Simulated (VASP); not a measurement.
From an unnamed-code input to VASP: CsGeBr3 (strained database structure)

Unnamed-code input

```yaml
crystal:
  lattice:
    - [5.3685470557, 0.0, 0.0]
    - [0.0, 5.5569268768, 0.0]
    - [0.0, 0.0, 5.5569268768]
  atoms:
    - { symbol: Cs, position: [0.0, 0.0, 0.0] }
    - { symbol: Ge, position: [0.5, 0.5, 0.5] }
    - { symbol: Br, position: [0.5, 0.5, 0.0] }
    - { symbol: Br, position: [0.5, 0.0, 0.5] }
    - { symbol: Br, position: [0.0, 0.5, 0.5] }
kpoints:
  mp_grid: { grid: [6, 6, 6] }
  band_path:
    path: [[0.0, 0.0, 0.0], [0.0, 0.5, 0.0], [0.5, 0.5, 0.0], [0.5, 0.5, 0.5]]
    npoints: 1
hamiltonian:
  xc: pbe
scf:
  occupations: { method: fermi_dirac, width: 0.02 }
  n_extra_bands: 5
output:
  forces: true
  stress: true
  eigenvalues: true
```

Write VASP inputs for this cell and level of theory.



INCAR

```
ISMEAR = -1
LWAVE = .FALSE.
LCHARG = .FALSE.
GGA = PE
NELM = 120
NSW = 0
PREC = Accurate
EDIFF = 1E-7
NBANDS = 30
ENCUT = 520
LASPH = .TRUE.
ISIF = 2
IBRION = -1
LREAL = .FALSE.
SIGMA = 0.02
```

KPOINTS

```
KPOINTS created by Atomic Simulation Environment
0
Gamma
6 6 6
0 0 0
```

KPOINTS_OPT

```
special points
4
Reciprocal
0.0000000000 0.0000000000 0.0000000000 1
0.0000000000 0.5000000000 0.0000000000 1
0.5000000000 0.5000000000 0.0000000000 1
0.5000000000 0.5000000000 0.5000000000 1
```

POSCAR

```
Cs Ge Br
 1.0000000000000000
     5.3685470556999997    0.0000000000000000    0.0000000000000000
     0.0000000000000000    5.5569268768000004    0.0000000000000000
     0.0000000000000000    0.0000000000000000    5.5569268768000004
 Cs  Ge  Br
   1   1   3
Cartesian
  0.0000000000000000  0.0000000000000000  0.0000000000000000
  2.6842735278499998  2.7784634384000002  2.7784634384000002
  2.6842735278499998  2.7784634384000002  0.0000000000000000
  2.6842735278499998  0.0000000000000000  2.7784634384000002
  0.0000000000000000  2.7784634384000002  2.7784634384000002
```

VASP ran with the recommended PBE PAW datasets (44 valence electrons in the cell). Other inputs would serve too.

```json
{"": "gap between bands v and c", "unnamed code": "0.36 eV", "VASP": "0.36 eV"}
{"": "least direct gap", "unnamed code": "0.36 eV", "VASP": "0.36 eV"}
{"": "pressure", "unnamed code": "1.7 GPa", "VASP": "1.7 GPa"}
```

The two codes use different PAW datasets and cutoffs. VASP's cell holds 44 valence electrons and the unnamed code's 44. The unnamed code's stress includes a Pulay correction; VASP's doesn't.

Run time: the PBE single point behind this (5 atoms in its input) needed 2.8 min (wall time) on one MPI rank of Intel Xeon Platinum 8488C. Launch command: `mpirun -np 1 vasp_std`. The host was shared with other jobs, which can slow a run.
